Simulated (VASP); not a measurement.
# YIn (Pm-3m) in VASP: further runs

YIn is run at these levels: PBEsol; tasks: relaxation of cell and atoms.

All numbers are computed with VASP 6.6.1; they aren't measurements. Logs are shortened: lines on timing, memory, paths and dates and some standing lists are left out, and cuts for length are marked.

### 1 The cell of the first run

The structure is cubic, space group Pm-3m (No. 221). The conventional cell has a = 3.708 Å, b = 3.708 Å, c = 3.708 Å, α = 90.00°, β = 90.00°, γ = 90.00°. Y (site symmetry m-3m) has 8 In at 3.21 Å and 6 Y at 3.71 Å within 4.2 Å. In (site symmetry m-3m) has 8 Y at 3.21 Å and 6 In at 3.71 Å within 4.2 Å.

### 2 Relaxation of cell and atoms, PBEsol, target pressure 1 GPa, at which the enthalpy is minimised

The input, INCAR:

```
  PREC = Accurate
  ENCUT = 600
  EDIFF = 1E-7
  ISMEAR = -1
  SIGMA = 0.1
  LREAL = F
  LASPH = T
  NELM = 100
  ALGO = Normal
  ISIF = 3
  LWAVE = F
  LCHARG = F
  GGA = PS
  IBRION = 2
  NSW = 100
  EDIFFG = -0.002
  PSTRESS = 10.0
```

The input, KPOINTS:

```
regular mesh
0
Gamma
  12 12 12
```

The input, POSCAR:

```
YIn
1.0
    3.7082130938      0.0000000000      0.0000000000
    0.0000000000      3.7082130938      0.0000000000
    0.0000000000      0.0000000000      3.7082130938
Y In
1 1
Direct
    0.5000000000      0.5000000000      0.5000000000
    0.0000000000      0.0000000000      0.0000000000
```

Potentials or basis: VASP PAW PBE potentials, release 64 (Y_sv, In_d).

Started as:

```
> cat potpaw_PBE.64/Y_sv/POTCAR potpaw_PBE.64/In_d/POTCAR > POTCAR
> mpirun -np 1 vasp_std > vasp.out
```

OUTCAR:

```text
PREC = Accurate
   ENCUT = 600
   EDIFF = 1E-7
   ISMEAR = -1
   LREAL = F
   LASPH = T
   NELM = 100
   ISIF = 3
   GGA = PS
   IBRION = 2
   NSW = 100
   EDIFFG = -0.002
   PSTRESS = 10.0

 ion  position               nearest neighbor table
   1  0.500  0.500  0.500-   2 3.21   2 3.21   2 3.21   2 3.21   2 3.21   2 3.21   2 3.21   2 3.21

   2  0.000  0.000  0.000-   1 3.21   1 3.21   1 3.21   1 3.21   1 3.21   1 3.21   1 3.21   1 3.21

  LATTYP: Found a simple cubic cell.
 ALAT       =     3.7082130938

  Lattice vectors:

 A1 = (   3.7082130938,   0.0000000000,   0.0000000000)
 A2 = (   0.0000000000,   3.7082130938,   0.0000000000)
 A3 = (   0.0000000000,   0.0000000000,   3.7082130938)

Analysis of symmetry for initial positions (statically):
=====================================================================
 Subroutine PRICEL returns:
 Original cell was already a primitive cell.

 Routine SETGRP: Setting up the symmetry group for a
 simple cubic supercell.

 Subroutine GETGRP returns: Found 48 space group operations
 (whereof 48 operations were pure point group operations)
 out of a pool of 48 trial point group operations.

The static configuration has the point symmetry O_h .

Analysis of symmetry for dynamics (positions and initial velocities):
=====================================================================
 Subroutine PRICEL returns:
 Original cell was already a primitive cell.

 Routine SETGRP: Setting up the symmetry group for a
 simple cubic supercell.

 Subroutine GETGRP returns: Found 48 space group operations
 (whereof 48 operations were pure point group operations)
 out of a pool of 48 trial point group operations.

The dynamic configuration has the point symmetry O_h .

 Subroutine INISYM returns: Found 48 space group operations
 (whereof 48 operations are pure point group operations),
 and found     1 'primitive' translations

----------------------------------------------------------------------------------------

                                     Primitive cell

  volume of cell :      50.9911

  direct lattice vectors                    reciprocal lattice vectors
     3.708213094  0.000000000  0.000000000     0.269671665  0.000000000  0.000000000
     0.000000000  3.708213094  0.000000000     0.000000000  0.269671665  0.000000000
     0.000000000  0.000000000  3.708213094     0.000000000  0.000000000  0.269671665

  length of vectors
     3.708213094  3.708213094  3.708213094     0.269671665  0.269671665  0.269671665

  position of ions in fractional coordinates (direct lattice)
     0.500000000  0.500000000  0.500000000
     0.000000000  0.000000000  0.000000000

  ion indices of the primitive-cell ions
   primitive index   ion index
                 1           1
                 2           2

----------------------------------------------------------------------------------------

 KPOINTS: regular mesh

Automatic generation of k-mesh.
 Grid dimensions read from file:
 generate k-points for:   12   12   12

 Generating k-lattice:

  Cartesian coordinates                     Fractional coordinates (reciprocal lattice)
     0.022472639  0.000000000  0.000000000     0.083333333  0.000000000  0.000000000
     0.000000000  0.022472639  0.000000000     0.000000000  0.083333333  0.000000000
     0.000000000  0.000000000  0.022472639     0.000000000  0.000000000  0.083333333

  Length of vectors
     0.022472639  0.022472639  0.022472639

  Shift w.r.t. Gamma in fractional coordinates (k-lattice)
     0.000000000  0.000000000  0.000000000

 Subroutine IBZKPT returns following result:
 ===========================================

 Found     84 irreducible k-points:

 Following reciprocal coordinates:
            Coordinates               Weight
  0.000000  0.000000  0.000000      1.000000
  0.083333  0.000000  0.000000      6.000000
  0.166667  0.000000  0.000000      6.000000
  0.250000  0.000000  0.000000      6.000000
  0.333333  0.000000  0.000000      6.000000
  0.416667  0.000000  0.000000      6.000000
[... 16 lines left out ...]
  0.333333  0.333333  0.000000     12.000000
  0.416667  0.333333  0.000000     24.000000
 [... further k-points ...]
   k-points           NKPTS =     84   k-points in BZ     NKDIM =     84   number of bands    NBANDS=     16
   number of dos      NEDOS =    301   number of ions     NIONS =      2
   total plane-waves  NPLWV =  27000
   dimension x,y,z NGX =    30 NGY =   30 NGZ =   30
   dimension x,y,z NGXF=    60 NGYF=   60 NGZF=   60
   ions per type =               1   1
   NGX,Y,Z   is equivalent  to a cutoff of  13.45, 13.45, 13.45 a.u.
   NGXF,Y,Z  is equivalent  to a cutoff of  26.90, 26.90, 26.90 a.u.
 SYSTEM =  unknown system
   PREC   = accura    normal or accurate (medium, high low for compatibility)
   ISTART =      0    job   : 0-new  1-cont  2-samecut
   ICHARG =      2    charge: 1-file 2-atom 10-const
   ISPIN  =      1    spin polarized calculation?
   LNONCOLLINEAR =      F non collinear calculations
   LSORBIT =      F    spin-orbit coupling
   LASPH  =      T    aspherical Exc in radial PAW
   ENCUT  =  600.0 eV  44.10 Ry    6.64 a.u.   7.41  7.41  7.41*2*pi/ulx,y,z
   NELM   =    100;   NELMIN=  2; NELMDL= -5     # of ELM steps
   EDIFF  = 0.1E-06   stopping-criterion for ELM
   LREAL  =      F    real-space projection
   EDIFFG = -.2E-02   stopping-criterion for IOM
   NSW    =    100    number of steps for IOM
   IBRION =      2    ionic relax: 0-MD 1-quasi-New 2-CG
   NFREE  =      1    steps in history (QN), initial steepest desc. (CG)
   ISIF   =      3    stress and relaxation
   ISYM   =      2    0-nonsym 1-usesym 2-fastsym
   POTIM  = 0.5000    time-step for ionic-motion
   TEBEG  =    0.0;   TEEND  =   0.0 temperature during run
   PSTRESS=   10.0 pullay stress
   NELECT =      24.0000    total number of electrons
   NUPDOWN=      -1.0000    fix difference up-down
   EMIN   =  10.00;   EMAX   =-10.00  energy-range for DOS
   EFERMI =   0.00;   METHOD = LEGACY
   ISMEAR =    -1;   SIGMA  =   0.10  broadening in eV -4-tet -1-fermi 0-gaus
   EFERMI_NEDOS =   21; number of points for ismear=-14 and -15
   IALGO  =     38    algorithm
   IMIX   =      4    mixing-type and parameters
     AMIX     =   0.40;   BMIX     =  1.00
     AMIX_MAG =   1.60;   BMIX_MAG =  1.00
  volume/ion in A,a.u.               =      25.50       172.05
  Fermi-wavevector in a.u.,A,eV,Ry     =   1.273446  2.406464 22.064091  1.621665
  Thomas-Fermi vector in A             =   2.406269
   LORBIT       =      0    0 simple, 1 ext, 2 COOP (PROOUT), +10 PAW based schemes
   GGA     = PS    functional components
   LHFCALC =     F    Hartree Fock is set to
   AEXX    =    0.0000 exact exchange contribution
   IVDW    =     0    specifies the selected vdW correction
   LEPSILON=     F    determine dielectric tensor
   LRPA    =     F    only Hartree local field effects (RPA)
 conjugate gradient relaxation of ions
 non-spin polarized calculation
  energy-cutoff  :      600.00
  volume of cell :       50.99
 maximum number of plane-waves:      1743
 NGX is ok and might be reduce to    30
   NGX = 15   NGY = 15   NGZ = 15

--------------------------------------- Ionic step        1  -------------------------------------------

 number of electron      24.0000001 magnetization

 Free energy of the ion-electron system (eV)
  ---------------------------------------------------
  ext. energy  EPLUGINS =         0.00000000
  ---------------------------------------------------
  free energy    TOTEN  =       -10.93494450 eV

  energy without entropy =      -10.89858790  energy(sigma->0) =      -10.91676620

------------------------ aborting loop because EDIFF is reached ----------------------------------------

  FORCE on cell =-STRESS in cart. coord.  units (eV):
  Direction    XX          YY          ZZ          XY          YZ          ZX
  --------------------------------------------------------------------------------------
  -------------------------------------------------------------------------------------
  Total       -0.0094828     -0.0094828     -0.0094828      0.0000000      0.0000000      0.0000000
  in kB       -0.2979568     -0.2979568     -0.2979568      0.0000000      0.0000000      0.0000000
  external PRESSURE =     -10.2979568 kB  Pullay stress =      10.0000000 kB
[... 61 lines left out ...]
  enthalpy is  TOTEN    =       -10.6186169314 eV   P V=        0.3107723989

--------------------------------------- Ionic step        3  -------------------------------------------

 number of electron      23.9999996 magnetization

 Free energy of the ion-electron system (eV)
  ---------------------------------------------------
  ext. energy  EPLUGINS =         0.00000000
  ---------------------------------------------------
  free energy    TOTEN  =       -10.93255824 eV

  energy without entropy =      -10.89743888  energy(sigma->0) =      -10.91499856

 E-fermi :   6.3280     XC(G=0): -10.6431

 val. band max:        6.2862118082   @ k =   0.5000   0.4167   0.0000
 cond. band min:       6.3445561787   @ k =   0.4167   0.0000   0.0000
 fundamental gap:      0.0583443706
 Fermi energy:         6.3280276851

 k-point     1 :       0.0000    0.0000    0.0000
  band No.  band energies     occupation
      1     -36.3943      2.00000
      2     -16.3373      2.00000
      3     -16.3373      2.00000
      4     -16.3373      2.00000
      5      -8.0963      2.00000
      6      -8.0963      2.00000
[... 8 lines left out ...]
     15       9.4564      0.00000
     16       9.9897      0.00000
[... 420 lines left out ...]
  band No.  band energies     occupation
      1     -36.3668      2.00000
      2     -16.5580      2.00000
      3     -16.5051      2.00000
      4     -16.2985      2.00000
      5      -8.0781      2.00000
      6      -8.0309      2.00000
[... 8 lines left out ...]
     15       8.8296      0.00000
     16      10.8857      0.00000

 [... further k-points ...]

------------------------ aborting loop because EDIFF is reached ----------------------------------------

  FORCE on cell =-STRESS in cart. coord.  units (eV):
  Direction    XX          YY          ZZ          XY          YZ          ZX
  --------------------------------------------------------------------------------------
  -------------------------------------------------------------------------------------
  Total        0.3137832      0.3137832      0.3137832      0.0000000     -0.0000000      0.0000000
  in kB       10.0165877     10.0165877     10.0165877      0.0000000     -0.0000000      0.0000000
  external PRESSURE =       0.0165877 kB  Pullay stress =      10.0000000 kB
[... 17 lines left out ...]
  FREE ENERGIE OF THE ION-ELECTRON SYSTEM (eV)
  ---------------------------------------------------
  free  energy   TOTEN  =       -10.9325582359 eV

  energy  without entropy=      -10.8974388750  energy(sigma->0) =      -10.91499856

  enthalpy is  TOTEN    =       -10.6192946755 eV   P V=        0.3132635604

 reached required accuracy - stopping structural energy minimisation
```

It took 4.4 min on 1 thread of Intel Xeon Platinum 8375C at 2.90GHz (Ice Lake), shared host; peak memory 0.27 GiB.

What came out:

```
Free energy                                                : -10.9326 eV
Relaxed volume                                             : 25.10 Å³/atom
Relaxed cell                                               : a = 3.689 Å, b = 3.689 Å, c = 3.689 Å, α = 90.00°, β = 90.00°, γ = 90.00°
Space group after relaxing (to 0.1 Å)                      : Pm-3m (No. 221)
Energy change on relaxing (the run minimises the enthalpy) : +1.2 meV/atom
Ionic steps                                                : 3
Pressure after relaxing                                    : 1.0 GPa
Band gap on the k mesh                                     : zero (bands 12 and 13 overlap by 2.66 eV)
```

Step by step:
```
step  energy change (eV)  largest force (eV/Å)  pressure (GPa)  volume (Å³)
   1              0.0000                0.0000           -0.03        50.99
   2              0.0056                0.0000            1.55        49.79
   3              0.0024                0.0000            1.00        50.19
```

Final structure:
```
CELL_PARAMETERS angstrom
3.68870 0.00000 0.00000
0.00000 3.68870 0.00000
0.00000 0.00000 3.68870
ATOMIC_POSITIONS crystal
Y 0.50000 0.50000 0.50000
In 0.00000 0.00000 0.00000
```

Caveat: the cell is relaxed towards a set pressure, so the run minimises the enthalpy, not the energy; the PAW data sets were made with another functional, which shifts forces and pressure a little; spin-orbit coupling is left out, which moves the levels of the heavy elements.

### 3 Relaxation of cell and atoms, PBEsol, target pressure 2 GPa, at which the enthalpy is minimised

The input, INCAR:

```
PREC = Accurate
ENCUT = 600
EDIFF = 1E-6
ISMEAR = -1
SIGMA = 0.1
LREAL = F
LASPH = T
NELM = 100
ALGO = Normal
ISIF = 3
LWAVE = F
LCHARG = F
GGA = PS
IBRION = 2
NSW = 100
EDIFFG = -0.002
PSTRESS = 20.0
```

The input, KPOINTS:

```
Automatic mesh
0
Gamma
  12 12 12
```

POSCAR is that of step 2.

Potentials or basis: VASP PAW PBE potentials, release 64 (Y_sv, In_d).

Started as:

```
> cat potpaw_PBE.64/Y_sv/POTCAR potpaw_PBE.64/In_d/POTCAR > POTCAR
> mpirun -np 1 vasp_std > vasp.out
```

Run time: 3.8 min. Hardware: 1 thread of Intel Xeon Platinum 8375C at 2.90GHz (Ice Lake), shared host; peak memory 0.27 GiB.

It converged, with:

```
Free energy                                                : -10.9259 eV
Relaxed volume                                             : 24.74 Å³/atom
Relaxed cell                                               : a = 3.671 Å, b = 3.671 Å, c = 3.671 Å, α = 90.00°, β = 90.00°, γ = 90.00°
Space group after relaxing (to 0.1 Å)                      : Pm-3m (No. 221)
Energy change on relaxing (the run minimises the enthalpy) : +4.5 meV/atom
Ionic steps                                                : 3
Pressure after relaxing                                    : 2.0 GPa
Band gap on the k mesh                                     : zero (bands 12 and 13 overlap by 2.61 eV)
```

The path:
```csv
step,energy change (eV),largest force (eV/Å),pressure (GPa),volume (Å³)
1,0.0000,0.0000,-0.03,50.99
2,0.0226,0.0000,3.26,48.64
3,0.0091,0.0000,1.99,49.47
```

Final structure:
```cif
data_structure
_symmetry_space_group_name_H-M 'P 1'
_symmetry_Int_Tables_number 1
_cell_length_a 3.6711
_cell_length_b 3.6711
_cell_length_c 3.6711
_cell_angle_alpha 90.000
_cell_angle_beta 90.000
_cell_angle_gamma 90.000
_cell_volume 49.47
loop_
_atom_site_label
_atom_site_type_symbol
_atom_site_fract_x
_atom_site_fract_y
_atom_site_fract_z
_atom_site_occupancy
Y1 Y 0.50000 0.50000 0.50000 1
In1 In 0.00000 0.00000 0.00000 1
```

Levels at points of the mesh, in eV from the Fermi level:
```tsv
k point	band 8	band 9	band 10	band 11	band 12	band 13	band 14	band 15	band 16
(0.00, 0.00, 0.00)	-14.33	-14.33	-8.37	-0.40	-0.40	3.18	3.18	3.18	3.72
(0.50, 0.00, 0.00)	-14.32	-14.28	-5.80	-4.31	0.04	0.63	0.63	3.75	4.93
(0.50, 0.50, 0.00)	-14.36	-14.19	-5.41	-1.49	-1.49	-0.39	2.28	2.28	5.04
(0.50, 0.50, 0.50)	-14.18	-14.18	-2.72	-2.72	-2.72	-2.43	4.08	4.08	4.08
```

Caveat: the cell is relaxed towards a set pressure, so the run minimises the enthalpy, not the energy; the PAW data sets were made with another functional, which shifts forces and pressure a little; spin-orbit coupling is left out, which moves the levels of the heavy elements.

### 4 Relaxation of cell and atoms, PBEsol, target pressure 4 GPa, at which the enthalpy is minimised

The input, INCAR:

```
PREC     = Accurate       # precision mode
ENCUT    = 600            # plane-wave cutoff, eV
EDIFF    = 1E-7           # SCF threshold, eV
ISMEAR   = -1             # smearing method
SIGMA    = 0.1            # smearing width, eV
LREAL    = False          # projectors in reciprocal space
LASPH    = True           # aspherical terms in the spheres
NELM     = 60             # most SCF steps
ALGO     = Normal         # electronic algorithm
ISIF     = 3              # what is computed and relaxed
LWAVE    = False          # write WAVECAR
LCHARG   = False          # write CHGCAR
GGA      = PS             # functional
IBRION   = 2              # ionic algorithm
NSW      = 100            # ionic steps
EDIFFG   = -0.002         # ionic threshold
PSTRESS  = 40.0
```

The input, KPOINTS:

```
regular mesh
0
Gamma
  12 12 12
```

POSCAR is that of step 3.

Started as:

```
> cat potpaw_PBE.64/Y_sv/POTCAR potpaw_PBE.64/In_d/POTCAR > POTCAR
> mpirun -np 1 vasp_std > vasp.out
```

Wall time 4.6 min (1 thread of Intel Xeon Platinum 8375C at 2.90GHz (Ice Lake), shared host); peak memory 0.27 GiB.

The run converged. Its results:

| Item | Value |
| --- | --- |
| Free energy | -10.9021 eV |
| Relaxed volume | 24.10 Å³/atom |
| Relaxed cell | a = 3.639 Å, b = 3.639 Å, c = 3.639 Å, α = 90.00°, β = 90.00°, γ = 90.00° |
| Space group after relaxing (to 0.1 Å) | Pm-3m (No. 221) |
| Energy change on relaxing (the run minimises the enthalpy) | +16.4 meV/atom |
| Ionic steps | 3 |
| Pressure after relaxing | 4.0 GPa |
| Band gap on the k mesh | zero (bands 12 and 13 overlap by 2.53 eV) |

The path:
| step | energy change (eV) | largest force (eV/Å) | pressure (GPa) | volume (Å³) |
| --- | --- | --- | --- | --- |
| 1 | 0.0000 | 0.0000 | -0.03 | 50.99 |
| 2 | 0.0949 | 0.0000 | 7.24 | 46.40 |
| 3 | 0.0329 | 0.0000 | 3.99 | 48.19 |

Final structure:
```xyz
2
Lattice="3.6390 0.0000 0.0000 0.0000 3.6390 0.0000 0.0000 0.0000 3.6390" Properties=species:S:1:pos:R:3 pbc="T T T"
Y     1.8195    1.8195    1.8195
In    0.0000    0.0000    0.0000
```

Levels at points of the mesh, in eV from the Fermi level:
```csv
k point,band 9,band 10,band 11,band 12,band 13,band 14,band 15,band 16
"(0.00, 0.00, 0.00)",-14.36,-8.49,-0.43,-0.43,3.27,3.27,3.27,3.82
"(0.50, 0.00, 0.00)",-14.30,-5.83,-4.38,0.01,0.63,0.63,3.84,5.07
"(0.50, 0.50, 0.00)",-14.21,-5.48,-1.49,-1.49,-0.38,2.34,2.34,5.19
"(0.50, 0.50, 0.50)",-14.20,-2.80,-2.80,-2.80,-2.38,4.22,4.22,4.22
```

Caveat: the cell is relaxed towards a set pressure, so the run minimises the enthalpy, not the energy; the PAW data sets were made with another functional, which shifts forces and pressure a little; spin-orbit coupling is left out, which moves the levels of the heavy elements.

(Part 1 of 2 ends here.)

The gap in the log of VASP goes by the Fermi energy; the results here count the filled bands.